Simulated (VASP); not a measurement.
# Quasiparticle energies of SnS in VASP, part 2 of 3

Wanted: how far GW moves the Kohn-Sham levels of SnS. The cell has space group Pnma. The start is a cell from a database of measured crystal structures.

VASP 6.6.1, plane waves and PAW; the level of theory is named at each step.

So far. Step 2 (Ground state): The cell has a gap of 0.846 eV on mesh and path and a pressure of +2.2 GPa, which holds the misfit of the given cell and coordinates with this functional, and any error of cutoff, mesh and data sets. Spin-orbit coupling is left out, which can shift or reorder these edges. Forces of up to 0.087 eV/Å remain in these settings.

**3. Empty bands**

Level of this step: PBE; plane waves and PAW (Sn_d_GW, S_GW) (VASP).

The next step needs empty bands that the ground-state run didn't converge, so the Hamiltonian is diagonalised exactly for NBANDS bands, in a single step. LOPTICS writes the k-derivatives of the orbitals (WAVEDER), which give the long-wavelength limit of the screening.

The input, INCAR:

```
SYSTEM = SnS
PREC = Accurate
ENCUT = 300
ISMEAR = 0
SIGMA = 0.01
LREAL = .FALSE.
GGA = PE
NBANDS = 320
ALGO = Exact
NELM = 1
LWAVE = .TRUE.
LCHARG = .FALSE.
LOPTICS = .TRUE.
NEDOS = 1000
CSHIFT = 0.1
```

The input, POSCAR:

```
SnS
1.0
   11.2000000000      0.0000000000      0.0000000000
    0.0000000000      3.9870000000      0.0000000000
    0.0000000000      0.0000000000      4.3340000000
Sn S
4 4
Direct
    0.1194000000      0.2500000000      0.1198000000
    0.3806000000      0.7500000000      0.6198000000
    0.6194000000      0.2500000000      0.3802000000
    0.8806000000      0.7500000000      0.8802000000
    0.8508000000      0.2500000000      0.4793000000
    0.6492000000      0.7500000000      0.9793000000
    0.3508000000      0.2500000000      0.0207000000
    0.1492000000      0.7500000000      0.5207000000
```

The input, KPOINTS:

```
Automatic mesh
0
Gamma
1 4 4
0 0 0
```

Potentials, in the order of the species: Sn_d_GW and S_GW (PBE family, release 64).

Launch:

```sh
> mpirun -np 8 vasp_std
```

The log of the run:

```text
[banner, memory and clock lines left out]
running    8 mpi-ranks, on    1 nodes
 distrk:  each k-point on    8 cores,    1 groups
 distr:  one band on    1 cores,    8 groups

 POSCAR found type information on POSCAR SnS
 POSCAR found :  2 types and       8 ions
 [... a notice as in an earlier step ...]

 LDA part: xc-table for (Slater+PW92), standard interpolation
 found WAVECAR, reading the header
  number of bands has changed, file:    52 present:   320
  trying to continue reading WAVECAR, but it might fail
 POSCAR, INCAR and KPOINTS ok, starting setup
 FFT: planning ... GRIDC
 FFT: planning ... GRID_SOFT
 FFT: planning ... GRID
 reading WAVECAR
 random initialization beyond band           52
 the WAVECAR file was read successfully
 initial charge from wavefunction
 entering main loop
       N       E                     dE             d eps       ncg     rms          rms(c)
DIA:   1    -0.349217027005E+02   -0.34922E+02    0.00000E+00     0   0.000E+00
   1 F= -.34921703E+02 E0= -.34921703E+02  d E =-.941270E-39
 writing wavefunctions
 optical routines
 imaginary and real dielectric function
 recalculating local potential from charge density
 direction            1
 direction            2
 direction            3
```

The job ended after 84 s (8 MPI ranks of Intel Xeon Platinum 8259CL at 2.50GHz (Skylake/Cascade Lake), shared host; peak memory 2.5 GiB).

Parts of OUTCAR (step 3):

```text
 Found      9 irreducible k-points:

   k-points           NKPTS =      9   k-points in BZ     NKDIM =      9   number of bands    NBANDS=    320

   NELECT =      80.0000    total number of electrons

 E-fermi :   4.8972

 k-point     2 :       0.0000    0.2500    0.0000
  band No.  band energies     occupation
    ...
     36       2.8584      2.00000
     37       3.1641      2.00000
     38       4.0741      2.00000
     39       4.1159      2.00000
     40       4.6478      2.00000
     41       6.0626      0.00000
     42       6.3219      0.00000
     43       7.4321      0.00000
     44       7.5431      0.00000
     45       7.7184      0.00000
    ...

  Total        4.2047883      2.2726138      1.3721638      0.0000000      0.0000000      0.0000000
  in kB       34.8098021     18.8140826     11.3596087      0.0000000      0.0000000      0.0000000
  external PRESSURE =      21.6611645 kB  Pullay stress =       0.0000000 kB

 POSITION                                       TOTAL-FORCE (eV/Angst)
 -----------------------------------------------------------------------------------
      1.33728      0.99675      0.51921         0.020349      0.000000     -0.050253
      4.26272      2.99025      2.68621        -0.020349     -0.000000     -0.050253
      6.93728      0.99675      1.64779         0.020349      0.000000      0.050253
      9.86272      2.99025      3.81479        -0.020349      0.000000      0.050253
      9.52896      0.99675      2.07729         0.053022     -0.000000      0.069115
      7.27104      2.99025      4.24429        -0.053022      0.000000      0.069115
      3.92896      0.99675      0.08971         0.053022     -0.000000     -0.069115
      1.67104      2.99025      2.25671        -0.053022     -0.000000     -0.069115
 -----------------------------------------------------------------------------------
    total drift:                                0.000000     -0.000000      0.000000

  FREE ENERGIE OF THE ION-ELECTRON SYSTEM (eV)
  ---------------------------------------------------
  free  energy   TOTEN  =       -34.9217027005 eV

  energy  without entropy=      -34.9217027005  energy(sigma->0) =      -34.92170270

 plasma frequency squared (from intraband transitions) (eV^2)
  --------------------------------------------------------------------------------------
       0.000       0.000       0.000
       0.000       0.000       0.000
       0.000       0.000       0.000

[... 14 parts as in an earlier step ...]
```

The gap is read on the k-mesh alone, so it is an upper bound where the band edges lie off the mesh.

A gap read on the k-mesh alone can miss the band edges.

This step gave:

```yaml
gap_on_the_k_mesh: 1.023 eV
least_direct_gap_on_the_k_mesh: 1.415 eV
```

WAVECAR now holds 320 bands for 80 electrons. Its independent-particle dielectric tensor has xx, yy, zz = 29.5, 15.6, 14.6 on this mesh, which isn't tested for convergence in mesh or bands and lacks local fields.

**4. G0W0, ENCUTGW 80, bands in the sums 320**

This step: G0W0 on PBE; plane waves and PAW (Sn_d_GW, S_GW) (VASP 6.6.1).

G0W0 keeps orbitals and screening fixed and shifts each of the lowest NBANDSGW levels once.

The input, INCAR:

```
SYSTEM = SnS
PREC = Accurate
ENCUT = 300
ISMEAR = 0
SIGMA = 0.01
LREAL = .FALSE.
GGA = PE
NBANDS = 320
ALGO = EVGW0
NELMGW = 1
ENCUTGW = 80
NOMEGA = 48
PRECFOCK = Fast
NBANDSGW = 48
LWAVE = .FALSE.
LCHARG = .FALSE.
```

POSCAR is that of step 3.

KPOINTS is that of step 3.

Launch:

```sh
> mpirun -np 8 vasp_std
```

The log of the run:

```text
[banner, memory and clock lines left out]
running    8 mpi-ranks, on    1 nodes
 distrk:  each k-point on    8 cores,    1 groups
 distr:  one band on    1 cores,    8 groups

 POSCAR found type information on POSCAR SnS
 POSCAR found :  2 types and       8 ions
 [... a notice as in an earlier step ...]

|                                                                             |
|           W    W    AA    RRRRR   N    N  II  N    N   GGGG   !!!           |
|           W    W   A  A   R    R  NN   N  II  NN   N  G    G  !!!           |
|           W    W  A    A  R    R  N N  N  II  N N  N  G       !!!           |
|           W WW W  AAAAAA  RRRRR   N  N N  II  N  N N  G  GGG   !            |
|           WW  WW  A    A  R   R   N   NN  II  N   NN  G    G                |
|           W    W  A    A  R    R  N    N  II  N    N   GGGG   !!!           |
|                                                                             |
|     The default for ENCUTGWSOFT is different in this version of VASP.       |
|     please manually set ENCUTGWSOFT =80 in the INCAR file.                  |
|                                                                             |

 LDA part: xc-table for (Slater+PW92), standard interpolation
 found WAVECAR, reading the header
 POSCAR, INCAR and KPOINTS ok, starting setup
 FFT: planning ... GRIDC
 FFT: planning ... GRID_SOFT
 FFT: planning ... GRID
 reading WAVECAR
 the WAVECAR file was read successfully
 initial charge from wavefunction
 available memory per node:     59.56 GB, setting MAXMEM to     60991

 The Fermi energy was updated, please check that it is located mid-gap
 values below the HOMO (VB) or above the LUMO (CB) will cause erroneous energies
 E-fermi :   5.3179

 calculate exact exchange contribution
 the WAVEDER file was read successfully
energies w=
    0.000    0.000    0.465    0.000    0.928    0.000    1.387    0.000
    1.841    0.000    2.288    0.000    2.728    0.000    3.160    0.000
    3.583    0.000    3.999    0.000    4.408    0.000    4.810    0.000
    5.206    0.000    5.597    0.000    5.985    0.000    6.371    0.000
    6.757    0.000    7.143    0.000    7.533    0.000    7.926    0.000
    8.327    0.000    8.736    0.000    9.157    0.000    9.592    0.000
   10.044    0.000   10.516    0.000   11.014    0.000   11.541    0.000
   12.104    0.000   12.710    0.000   13.366    0.000   14.084    0.000
   14.875    0.000   15.758    0.000   16.752    0.000   17.884    0.000
   19.191    0.000   20.723    0.000   22.546    0.000   24.760    0.000
   27.508    0.000   31.016    0.000   35.649    0.000   42.048    0.000
   51.442    0.000   66.539    0.000   94.679    0.000  165.200    0.000
 responsefunction array rank=     328
 LDA part: xc-table for (Slater+PW92), standard interpolation

 min. memory requirement per mpi rank    220.5 MB, per node   1764.1 MB

 allocating   6 responsefunctions rank=   328
 shmem allocating  48 responsefunctions rank=   328
 response function shared by NCSHMEM nodes    1
 Doing            6  frequencies on each core in blocks of           48
NQ=   1    0.0000    0.0000    0.0000,
|.........|.........|.........|.........|.........|.........|.........|.........
 performed        634000 updates of chi_q(r,r)
 total number of BLAS operations        466.30 Gflops
NQ=   2    0.0000    0.2500    0.0000,
|.........|.........|.........|.........|.........|.........|.........|.........
 performed       1422000 updates of chi_q(r,r)
 total number of BLAS operations       1056.94 Gflops
NQ=   3    0.0000    0.5000    0.0000,
|.........|.........|.........|.........|.........|.........|.........|.........
 performed       2056000 updates of chi_q(r,r)
 total number of BLAS operations       1596.72 Gflops
NQ=   4    0.0000    0.0000    0.2500,
|.........|.........|.........|.........|.........|.........|.........|.........
 performed       2844000 updates of chi_q(r,r)
 total number of BLAS operations       2187.36 Gflops
NQ=   5    0.0000    0.2500    0.2500,
|.........|.........|.........|.........|.........|.........|.........|.........
 performed       3693000 updates of chi_q(r,r)
 total number of BLAS operations       2853.49 Gflops
NQ=   6    0.0000    0.5000    0.2500,
|.........|.........|.........|.........|.........|.........|.........|.........
 performed       4481000 updates of chi_q(r,r)
 total number of BLAS operations       3467.52 Gflops
NQ=   7    0.0000    0.0000    0.5000,
|.........|.........|.........|.........|.........|.........|.........|.........
 performed       5115000 updates of chi_q(r,r)
 total number of BLAS operations       3955.62 Gflops
NQ=   8    0.0000    0.2500    0.5000,
|.........|.........|.........|.........|.........|.........|.........|.........
 performed       5903000 updates of chi_q(r,r)
 total number of BLAS operations       4609.64 Gflops
NQ=   9    0.0000    0.5000    0.5000,
|.........|.........|.........|.........|.........|.........|.........|.........
 performed       6537000 updates of chi_q(r,r)
 total number of BLAS operations       5104.05 Gflops
 resolving degeneracies of screened two electron integrals

 calculate QP shifts <psi_nk| G(iteration)W_0 |psi_nk>: iteration 1
 entering main loop
```

It took 7.5 min on 8 MPI ranks; peak memory 2.2 GiB; 48 min of CPU time.

OUTCAR, selected parts (step 4):

```text
 Found      9 irreducible k-points:

   k-points           NKPTS =      9   k-points in BZ     NKDIM =     16   number of bands    NBANDS=    320

   NELECT =      80.0000    total number of electrons

 E-fermi :   5.3179

 QP shifts <psi_nk| G(iteration)W_0 |psi_nk>: iteration 1
 for sc-GW calculations column KS-energies equals QP-energies in previous step
 and V_xc(KS)=  KS-energies - (<T + V_ion + V_H > + <T+V_H+V_ion>^1  + <V_x>^1)
 k-point   1 :       0.0000    0.0000    0.0000
  band No.  KS-energies  QP-energies   sigma(KS)   V_xc(KS)     V^pw_x(r,r')   Z            occupation Imag(sigma)
    ...
     37       2.9931       2.8193     -13.1953     -12.9553     -15.6750       0.7239       2.0000       0.1385
     38       3.7052       3.4898     -12.4478     -12.1549     -14.3578       0.7352       2.0000       0.1464
     39       4.1158       3.9181     -12.7418     -12.4737     -14.6860       0.7374       2.0000       0.1211
     40       4.3736       4.2290     -12.8132     -12.6181     -14.5357       0.7407       2.0000       0.1189
     41       5.8294       6.0218      -9.7417      -9.9924      -6.0682       0.7677       0.0000      -0.0554
     42       7.8269       7.9682      -9.4264      -9.6107      -5.4864       0.7668       0.0000      -0.0932
     43       7.8740       8.0520      -9.5881      -9.8206      -5.5718       0.7658       0.0000      -0.0934
     44       7.9422       8.2319     -10.3183     -10.7006      -6.2974       0.7578       0.0000      -0.0989
    ...

 k-point   2 :       0.0000    0.2500    0.0000
  band No.  KS-energies  QP-energies   sigma(KS)   V_xc(KS)     V^pw_x(r,r')   Z            occupation Imag(sigma)
    ...
     37       3.1641       2.9437     -12.3781     -12.0793     -14.3261       0.7374       2.0000       0.1364
     38       4.0741       3.8760     -12.8403     -12.5715     -14.8517       0.7367       2.0000       0.1244
     39       4.1159       3.9185     -12.2000     -11.9357     -13.5719       0.7471       2.0000       0.1201
     40       4.6478       4.5433     -12.6468     -12.5084     -13.6768       0.7544       2.0000       0.1129
     41       6.0626       6.2099      -9.8915     -10.0826      -6.5922       0.7713       0.0000      -0.0543
     42       6.3219       6.5433      -9.7909     -10.0807      -5.9339       0.7645       0.0000      -0.0659
     43       7.4321       7.7486     -10.3994     -10.8148      -6.6008       0.7620       0.0000      -0.0714
     44       7.5431       7.7825     -10.4960     -10.8121      -6.9357       0.7573       0.0000      -0.0831
    ...

 k-point   3 :       0.0000    0.5000    0.0000
  band No.  KS-energies  QP-energies   sigma(KS)   V_xc(KS)     V^pw_x(r,r')   Z            occupation Imag(sigma)
    ...
     37       3.8792       3.6595     -11.7899     -11.4957     -13.1592       0.7469       2.0000       0.1178
     38       3.8792       3.6595     -11.7899     -11.4957     -13.1592       0.7469       2.0000       0.1178
     39       3.9613       3.7559     -12.2932     -12.0192     -13.6800       0.7498       2.0000       0.1207
     40       3.9613       3.7559     -12.2932     -12.0192     -13.6800       0.7498       2.0000       0.1207
     41       6.1619       6.3138      -9.7963      -9.9932      -6.4113       0.7717       0.0000      -0.0568
     42       6.1619       6.3138      -9.7963      -9.9932      -6.4113       0.7717       0.0000      -0.0568
     43       6.5633       6.8445     -11.1550     -11.5233      -7.8389       0.7637       0.0000      -0.0424
     44       6.5633       6.8445     -11.1550     -11.5233      -7.8389       0.7637       0.0000      -0.0424
    ...

[... 8 parts as in an earlier step ...]

[... 5 further parts left out ...]
```

This step gave:

```yaml
quasiparticle_gap_on_the_mesh: 1.268 eV
smallest_direct_quasiparticle_gap_on_the_mesh: 1.667 eV
gap_of_the_starting_orbitals_on_the_mesh: 1.023 eV
```

GW takes the gap from 1.023 to 1.268 eV. The mesh misses a band edge: at the starting level the path gave a gap 0.18 eV smaller. Spin-orbit coupling is left out. The value holds for 320 bands, ENCUTGW = 80 eV and this mesh, and isn't shown to be converged in them.

**5. Empty bands**

This step: PBE; plane waves and PAW (Sn_d_GW, S_GW) (VASP 6.6.1).

The empty bands are made again, for the run that follows.

The input, INCAR:

```
SYSTEM = SnS
PREC = Accurate
ENCUT = 300
ISMEAR = 0
SIGMA = 0.01
LREAL = .FALSE.
GGA = PE
NBANDS = 512
ALGO = Exact
NELM = 1
LWAVE = .TRUE.
LCHARG = .FALSE.
LOPTICS = .TRUE.
NEDOS = 1000
CSHIFT = 0.1
```

POSCAR is that of step 4.

KPOINTS is that of step 4.

Launch:

```sh
> mpirun -np 8 vasp_std
```

The log of the run:

```text
[banner, memory and clock lines left out]
running    8 mpi-ranks, on    1 nodes
[...]
[... a notice as in an earlier step ...]

 LDA part: xc-table for (Slater+PW92), standard interpolation
 found WAVECAR, reading the header
  number of bands has changed, file:    52 present:   512
  trying to continue reading WAVECAR, but it might fail
 POSCAR, INCAR and KPOINTS ok, starting setup
[...]
reading WAVECAR
 random initialization beyond band           52
 the WAVECAR file was read successfully
 initial charge from wavefunction
 entering main loop
       N       E                     dE             d eps       ncg     rms          rms(c)
DIA:   1    -0.349217027003E+02   -0.34922E+02    0.00000E+00     0   0.000E+00
   1 F= -.34921703E+02 E0= -.34921703E+02  d E =-.826491E-22
 writing wavefunctions
 optical routines
 imaginary and real dielectric function
 recalculating local potential from charge density
 direction            1
 direction            2
 direction            3
```

Run time: 86 s. Hardware: 8 MPI ranks; peak memory 2.6 GiB; 9 min of CPU time.

From OUTCAR (step 5):

```text
  Total        4.2047883      2.2726138      1.3721638      0.0000000     -0.0000000      0.0000000
  in kB       34.8098023     18.8140828     11.3596087      0.0000000     -0.0000000      0.0000000
  external PRESSURE =      21.6611646 kB  Pullay stress =       0.0000000 kB

  FREE ENERGIE OF THE ION-ELECTRON SYSTEM (eV)
  ---------------------------------------------------
  free  energy   TOTEN  =       -34.9217027003 eV

  energy  without entropy=      -34.9217027003  energy(sigma->0) =      -34.92170270

[... 2 parts as in an earlier step ...]

[... 2 further parts left out ...]
[key lines of the parts left out:]
E-fermi :   4.8724
```

WAVECAR now holds 512 bands for 80 electrons.

(Part 2 of 3 ends here.)

[Lines on the potential files, build, host, timing and source positions are cut from VASP's logs without a mark.]

[Logs are printed without paths, hosts, clocks, repeated set-up lines and the standing remarks that a program may print on its own settings, such as how far it seeks lower states.]

[Hosts, paths, dates, database ids (printed as entryN), source tags and the programs' standing remarks are cut or masked in the printed files.]

[Pressures printed for these runs are not shown converged in the cutoff: they can be off by several GPa and have the wrong sign.]

[In band tables of VASP the shares of atoms and orbitals are scaled to a sum of 1 inside the atoms' spheres.]
